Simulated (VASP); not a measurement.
# FeP (Pnma) in VASP: single point with r2SCAN

Aim: the single point of FeP with r2SCAN.

Program: VASP 6.6.1. These are calculated values, not measurements. Logs are shortened: lines on timing, memory, paths and dates and some standing lists are left out, and cuts for length are marked.

### Step 1. The cell of the first run

Symmetry: Pnma, No. 62, orthorhombic system. The conventional cell has a = 5.187 Å, b = 3.093 Å, c = 5.793 Å, α = 90.00°, β = 90.00°, γ = 90.00°. Fe (site symmetry m) has 6 P at 2.26 to 2.35 Å and 6 Fe at 2.66 to 3.09 Å within 3.1 Å. Within 3.1 Å of P (site symmetry m) lie 6 Fe at 2.26 to 2.35 Å and 4 P at 2.63 to 3.09 Å.

### Step 2. Single point, r2SCAN, collinear spin, antiferromagnetic start

File POSCAR:

```
FeP
1.0
    5.1870000000      0.0000000000      0.0000000000
    0.0000000000      3.0930000000      0.0000000000
    0.0000000000      0.0000000000      5.7930000000
Fe P
4 4
Direct
    0.9950000000      0.7500000000      0.2000000000
    0.0050000000      0.2500000000      0.8000000000
    0.5050000000      0.2500000000      0.7000000000
    0.4950000000      0.7500000000      0.3000000000
    0.8100000000      0.7500000000      0.5700000000
    0.1900000000      0.2500000000      0.4300000000
    0.6900000000      0.2500000000      0.0700000000
    0.3100000000      0.7500000000      0.9300000000
```

File INCAR.step1:

```
SYSTEM = FeP
ALGO = Normal
EDIFF = 1E-4
ENCUT = 520
GGA = PE
ISMEAR = -1
ISPIN = 2
LASPH = .True.
LCHARG = .False.
LMAXMIX = 4
LREAL = .False.
LWAVE = .True.
MAGMOM = 4 -4 4 -4 0 0 0 0
NBANDS = 40
NELM = 150
PREC = Accurate
SIGMA = 0.03
```

File INCAR.step2:

```
SYSTEM = FeP
ALGO = Normal
EDIFF = 1E-6
ENCUT = 520
ISIF = 2
ISMEAR = -1
ISPIN = 2
ISTART = 1
LASPH = .True.
LCHARG = .False.
LMAXMIX = 4
LMIXTAU = .True.
LORBIT = 11
LREAL = .False.
LWAVE = .False.
MAGMOM = 4 -4 4 -4 0 0 0 0
METAGGA = R2SCAN
NBANDS = 40
NELM = 150
PREC = Accurate
SIGMA = 0.03
```

File KPOINTS:

```
k-points
0
Gamma
  4 6 3
  0 0 0
```

Potentials or basis: VASP PAW PBE potentials, release 64 (Fe, P).

The run is started by

```
$ cat potpaw_PBE.64/Fe/POTCAR potpaw_PBE.64/P/POTCAR > POTCAR
$ cp INCAR.step1 INCAR
$ mpirun -np 1 vasp_std > vasp.out
$ cp INCAR.step2 INCAR
$ mpirun -np 1 vasp_std > vasp.out
```

OUTCAR:

```text
SYSTEM = FeP
   EDIFF = 1E-6
   ENCUT = 520
   ISIF = 2
   ISMEAR = -1
   ISPIN = 2
   ISTART = 1
   LASPH = .True.
   LORBIT = 11
   LREAL = .False.
   METAGGA = R2SCAN
   NELM = 150
   PREC = Accurate

 ion  position               nearest neighbor table
   1  0.995  0.750  0.200-   8 2.26   6 2.28   6 2.28   7 2.34   7 2.34   5 2.35   4 2.66   4 2.66
                             2 2.79   2 2.79
   2  0.005  0.250  0.800-   7 2.26   5 2.28   5 2.28   8 2.34   8 2.34   6 2.35   3 2.66   3 2.66
                             1 2.79   1 2.79
   3  0.505  0.250  0.700-   6 2.26   8 2.28   8 2.28   5 2.34   5 2.34   7 2.35   2 2.66   2 2.66
                             4 2.79   4 2.79
   4  0.495  0.750  0.300-   5 2.26   7 2.28   7 2.28   6 2.34   6 2.34   8 2.35   1 2.66   1 2.66
                             3 2.79   3 2.79
   5  0.810  0.750  0.570-   4 2.26   2 2.28   2 2.28   3 2.34   3 2.34   1 2.35   6 2.63   6 2.63

   6  0.190  0.250  0.430-   3 2.26   1 2.28   1 2.28   4 2.34   4 2.34   2 2.35   5 2.63   5 2.63

   7  0.690  0.250  0.070-   2 2.26   4 2.28   4 2.28   1 2.34   1 2.34   3 2.35   8 2.63   8 2.63

   8  0.310  0.750  0.930-   1 2.26   3 2.28   3 2.28   2 2.34   2 2.34   4 2.35   7 2.63   7 2.63

  LATTYP: Found a simple orthorhombic cell.
 ALAT       =     3.0930000000
 B/A-ratio  =     1.6770126091
 C/A-ratio  =     1.8729388943

  Lattice vectors:

 A1 = (   0.0000000000,  -3.0930000000,   0.0000000000)
 A2 = (   5.1870000000,   0.0000000000,   0.0000000000)
 A3 = (   0.0000000000,   0.0000000000,   5.7930000000)

Analysis of symmetry for initial positions (statically):
=====================================================================
 Subroutine PRICEL returns:
 Original cell was already a primitive cell.

 Routine SETGRP: Setting up the symmetry group for a
 simple orthorhombic supercell.

 Subroutine GETGRP returns: Found  8 space group operations
 (whereof  2 operations were pure point group operations)
 out of a pool of  8 trial point group operations.

The static configuration has the point symmetry S_2 .
 The point group associated with its full space group is D_2h.

Analysis of symmetry for dynamics (positions and initial velocities):
=====================================================================
 Subroutine PRICEL returns:
 Original cell was already a primitive cell.

 Routine SETGRP: Setting up the symmetry group for a
 simple orthorhombic supercell.

 Subroutine GETGRP returns: Found  8 space group operations
 (whereof  2 operations were pure point group operations)
 out of a pool of  8 trial point group operations.

The dynamic configuration has the point symmetry S_2 .
 The point group associated with its full space group is D_2h.

Analysis of structural, dynamic, and magnetic symmetry:
=====================================================================
 Subroutine PRICEL returns:
 Original cell was already a primitive cell.

 Routine SETGRP: Setting up the symmetry group for a
 simple orthorhombic supercell.

 Subroutine GETGRP returns: Found  8 space group operations
 (whereof  2 operations were pure point group operations)
 out of a pool of  8 trial point group operations.

The overall configuration has the point symmetry S_2 .
 The point group associated with its full space group is D_2h.

 Subroutine INISYM returns: Found  8 space group operations
 (whereof  2 operations are pure point group operations),
 and found     1 'primitive' translations

----------------------------------------------------------------------------------------

                                     Primitive cell

  volume of cell :      92.9394

  direct lattice vectors                    reciprocal lattice vectors
     5.187000000  0.000000000  0.000000000     0.192789666  0.000000000  0.000000000
     0.000000000  3.093000000  0.000000000     0.000000000  0.323310702  0.000000000
     0.000000000  0.000000000  5.793000000     0.000000000  0.000000000  0.172622130

  length of vectors
     5.187000000  3.093000000  5.793000000     0.192789666  0.323310702  0.172622130

  position of ions in fractional coordinates (direct lattice)
     0.995000000  0.750000000  0.200000000
     0.005000000  0.250000000  0.800000000
     0.505000000  0.250000000  0.700000000
     0.495000000  0.750000000  0.300000000
     0.810000000  0.750000000  0.570000000
     0.190000000  0.250000000  0.430000000
     0.690000000  0.250000000  0.070000000
     0.310000000  0.750000000  0.930000000

  ion indices of the primitive-cell ions
   primitive index   ion index
                 1           1
                 2           2
                 3           3
                 4           4
                 5           5
                 6           6
                 7           7
                 8           8

----------------------------------------------------------------------------------------

 KPOINTS: k-points

Automatic generation of k-mesh.
 Grid dimensions read from file:
 generate k-points for:    4    6    3

 Generating k-lattice:

  Cartesian coordinates                     Fractional coordinates (reciprocal lattice)
     0.048197417  0.000000000  0.000000000     0.250000000  0.000000000  0.000000000
     0.000000000  0.053885117  0.000000000     0.000000000  0.166666667  0.000000000
     0.000000000  0.000000000  0.057540710     0.000000000  0.000000000  0.333333333

  Length of vectors
     0.048197417  0.053885117  0.057540710

  Shift w.r.t. Gamma in fractional coordinates (k-lattice)
     0.000000000  0.000000000  0.000000000

 Subroutine IBZKPT returns following result:
 ===========================================

 Found     24 irreducible k-points:

 Following reciprocal coordinates:
            Coordinates               Weight
  0.000000  0.000000  0.000000      1.000000
  0.250000  0.000000  0.000000      2.000000
  0.500000  0.000000  0.000000      1.000000
  0.000000  0.166667  0.000000      2.000000
  0.250000  0.166667  0.000000      4.000000
  0.500000  0.166667  0.000000      2.000000
[... 16 lines left out ...]
  0.250000  0.500000  0.333333      4.000000
  0.500000  0.500000  0.333333      2.000000
   k-points           NKPTS =     24   k-points in BZ     NKDIM =     24   number of bands    NBANDS=     40
   number of dos      NEDOS =    301   number of ions     NIONS =      8
   total plane-waves  NPLWV =  46080
   dimension x,y,z NGX =    40 NGY =   24 NGZ =   48
   dimension x,y,z NGXF=    80 NGYF=   48 NGZF=   96
   ions per type =               4   4
   NGX,Y,Z   is equivalent  to a cutoff of  12.82, 12.90, 13.77 a.u.
   NGXF,Y,Z  is equivalent  to a cutoff of  25.64, 25.80, 27.55 a.u.
 SYSTEM =  FeP
   PREC   = accura    normal or accurate (medium, high low for compatibility)
   ISTART =      1    job   : 0-new  1-cont  2-samecut
   ICHARG =      0    charge: 1-file 2-atom 10-const
   ISPIN  =      2    spin polarized calculation?
   LNONCOLLINEAR =      F non collinear calculations
   LSORBIT =      F    spin-orbit coupling
   LASPH  =      T    aspherical Exc in radial PAW
   ENCUT  =  520.0 eV  38.22 Ry    6.18 a.u.   9.64  5.75 10.77*2*pi/ulx,y,z
   NELM   =    150;   NELMIN=  2; NELMDL=  0     # of ELM steps
   EDIFF  = 0.1E-05   stopping-criterion for ELM
   LREAL  =      F    real-space projection
   EDIFFG = 0.1E-04   stopping-criterion for IOM
   NSW    =      0    number of steps for IOM
   IBRION =     -1    ionic relax: 0-MD 1-quasi-New 2-CG
   NFREE  =      0    steps in history (QN), initial steepest desc. (CG)
   ISIF   =      2    stress and relaxation
   ISYM   =      2    0-nonsym 1-usesym 2-fastsym
   POTIM  = 0.5000    time-step for ionic-motion
   TEBEG  =    0.0;   TEEND  =   0.0 temperature during run
   PSTRESS=    0.0 pullay stress
   NELECT =      52.0000    total number of electrons
   NUPDOWN=      -1.0000    fix difference up-down
   EMIN   =  10.00;   EMAX   =-10.00  energy-range for DOS
   EFERMI =   0.00;   METHOD = LEGACY
   ISMEAR =    -1;   SIGMA  =   0.03  broadening in eV -4-tet -1-fermi 0-gaus
   EFERMI_NEDOS =   21; number of points for ismear=-14 and -15
   IALGO  =     38    algorithm
   IMIX   =      4    mixing-type and parameters
     AMIX     =   0.40;   BMIX     =  1.00
     AMIX_MAG =   1.60;   BMIX_MAG =  1.00
  volume/ion in A,a.u.               =      11.62        78.40
  Fermi-wavevector in a.u.,A,eV,Ry     =   1.348992  2.549225 24.759603  1.819779
  Thomas-Fermi vector in A             =   2.476615
   LORBIT       =     11    0 simple, 1 ext, 2 COOP (PROOUT), +10 PAW based schemes
   METAGGA = R2SCAN    functional components
   LHFCALC =     F    Hartree Fock is set to
   AEXX    =    0.0000 exact exchange contribution
   IVDW    =     0    specifies the selected vdW correction
   LEPSILON=     F    determine dielectric tensor
   LRPA    =     F    only Hartree local field effects (RPA)
 spin polarized calculation
  energy-cutoff  :      520.00
  volume of cell :       92.94
 maximum number of plane-waves:      2520
 NGX is ok and might be reduce to    40
   NGX = 19   NGY = 11   NGZ = 21

 number of electron      51.9999992 magnetization      -0.0000000

 number of electron      51.9999992 magnetization       0.0000000

 Free energy of the ion-electron system (eV)
  ---------------------------------------------------
  ext. energy  EPLUGINS =         0.00000000
  ---------------------------------------------------
  free energy    TOTEN  =       -96.93170655 eV

  energy without entropy =      -96.92935735  energy(sigma->0) =      -96.93053195

 E-fermi :   9.0927     XC(G=0): -13.4996

 val. band max:        9.0554200571   @ k =   0.2500   0.1667   0.0000
 cond. band min:       9.2478757896   @ k =   0.0000   0.1667   0.0000
 fundamental gap:      0.1924557325
 Fermi energy:         9.0926778238

 spin component 1

 k-point     1 :       0.0000    0.0000    0.0000
  band No.  band energies     occupation
      1      -6.5844      1.00000
      2      -4.1285      1.00000
      3      -2.1268      1.00000
      4      -2.0234      1.00000
      5       1.3057      1.00000
      6       1.3976      1.00000
[... 30 lines left out ...]
     37      15.2495      0.00000
     38      16.2147      0.00000
[... 941 lines left out ...]
     37      15.1321      0.00000
     38      15.1321      0.00000
 Fermi energy:         9.0926778238

 spin component 2

 k-point     1 :       0.0000    0.0000    0.0000
  band No.  band energies     occupation
      1      -6.5844      1.00000
      2      -4.1285      1.00000
      3      -2.1268      1.00000
      4      -2.0234      1.00000
      5       1.3057      1.00000
      6       1.3976      1.00000
[... 30 lines left out ...]
     37      15.2495      0.00000
     38      16.2147      0.00000
[... 941 lines left out ...]
     37      15.1321      0.00000
     38      15.1321      0.00000
 [bands above 38 left out]

------------------------ aborting loop because EDIFF is reached ----------------------------------------

  FORCE on cell =-STRESS in cart. coord.  units (eV):
  Direction    XX          YY          ZZ          XY          YZ          ZX
  --------------------------------------------------------------------------------------
  -------------------------------------------------------------------------------------
  Total       -1.9194154     -2.1158595     -3.2339006      0.0000000      0.0000000      0.0000000
  in kB      -33.0887114    -36.4752032    -55.7490606      0.0000000      0.0000000      0.0000000
  external PRESSURE =     -41.7709917 kB  Pullay stress =       0.0000000 kB

 VOLUME and BASIS-vectors are now :
 -----------------------------------------------------------------------------
  energy-cutoff  :      520.00
  volume of cell :       92.94
      direct lattice vectors                 reciprocal lattice vectors
     5.187000000  0.000000000  0.000000000     0.192789666  0.000000000  0.000000000
     0.000000000  3.093000000  0.000000000     0.000000000  0.323310702  0.000000000
     0.000000000  0.000000000  5.793000000     0.000000000  0.000000000  0.172622130

 POSITION                                       TOTAL-FORCE (eV/Angst)
 -----------------------------------------------------------------------------------
      5.16106      2.31975      1.15860         0.184799      0.000000      0.207143
      0.02594      0.77325      4.63440        -0.184799     -0.000000     -0.207143
      2.61944      0.77325      4.05510        -0.184799      0.000000      0.207143
      2.56756      2.31975      1.73790         0.184799     -0.000000     -0.207143
      4.20147      2.31975      3.30201        -0.223639     -0.000000     -0.104492
      0.98553      0.77325      2.49099         0.223639     -0.000000      0.104492
      3.57903      0.77325      0.40551         0.223639      0.000000     -0.104492
      1.60797      2.31975      5.38749        -0.223639     -0.000000      0.104492
 -----------------------------------------------------------------------------------
    total drift:                               -0.000000     -0.000000     -0.000000

  FREE ENERGIE OF THE ION-ELECTRON SYSTEM (eV)
  ---------------------------------------------------
  free  energy   TOTEN  =       -96.9317065522 eV

  energy  without entropy=      -96.9293573524  energy(sigma->0) =      -96.93053195

 total charge

# of ion       s       p       d       tot
------------------------------------------
    1        0.436   0.659   6.520   7.614
    2        0.436   0.659   6.520   7.614
    3        0.436   0.659   6.520   7.614
    4        0.436   0.659   6.520   7.614
    5        1.011   1.450   0.000   2.460
    6        1.011   1.450   0.000   2.460
    7        1.011   1.450   0.000   2.460
    8        1.011   1.450   0.000   2.460
--------------------------------------------------
tot          5.785   8.433  26.079  40.297

 magnetization (x)

# of ion       s       p       d       tot
------------------------------------------
    1        0.021   0.022   1.310   1.352
    2       -0.021  -0.022  -1.310  -1.352
    3        0.021   0.022   1.310   1.352
    4       -0.021  -0.022  -1.310  -1.352
    5        0.004  -0.005   0.000  -0.001
    6       -0.004   0.005   0.000   0.001
    7        0.004  -0.005   0.000  -0.001
    8       -0.004   0.005   0.000   0.001
--------------------------------------------------
tot          0.000   0.000   0.000   0.000
```

Wall time 7.9 min (1 thread of Intel Xeon Platinum 8488C (Sapphire Rapids), shared host); peak memory 0.32 GiB.

What came out:

| Property | Result |
| --- | --- |
| Free energy | -96.9317 eV |
| Pressure | -4.2 GPa |
| Largest force | 0.278 eV/Å |
| Band gap on the k mesh | zero (filled and empty bands overlap) |
| Net moment | 0.00 μB per cell |
| Site moments | Fe +1.35, -1.35 (each value once); P -0.00, +0.00 (each value once) μB |
| Valence electrons inside the program's atomic spheres | Fe 7.61; P 2.46 |

Forces on the atoms (eV/Å):
```
Fe   0.185  0.000  0.207
Fe  -0.185  0.000 -0.207
Fe  -0.185  0.000  0.207
Fe   0.185  0.000 -0.207
P   -0.224  0.000 -0.104
P    0.224  0.000  0.104
P    0.224  0.000 -0.104
P   -0.224  0.000  0.104
```

Caveat: the k points lie up to 0.36 Å⁻¹ apart; the antiferromagnetic order is the one typed at the start, and another may lie lower; the PAW data sets were made with another functional, which shifts forces and pressure a little.

The gap in the log of VASP goes by the Fermi energy; the results here count the filled bands.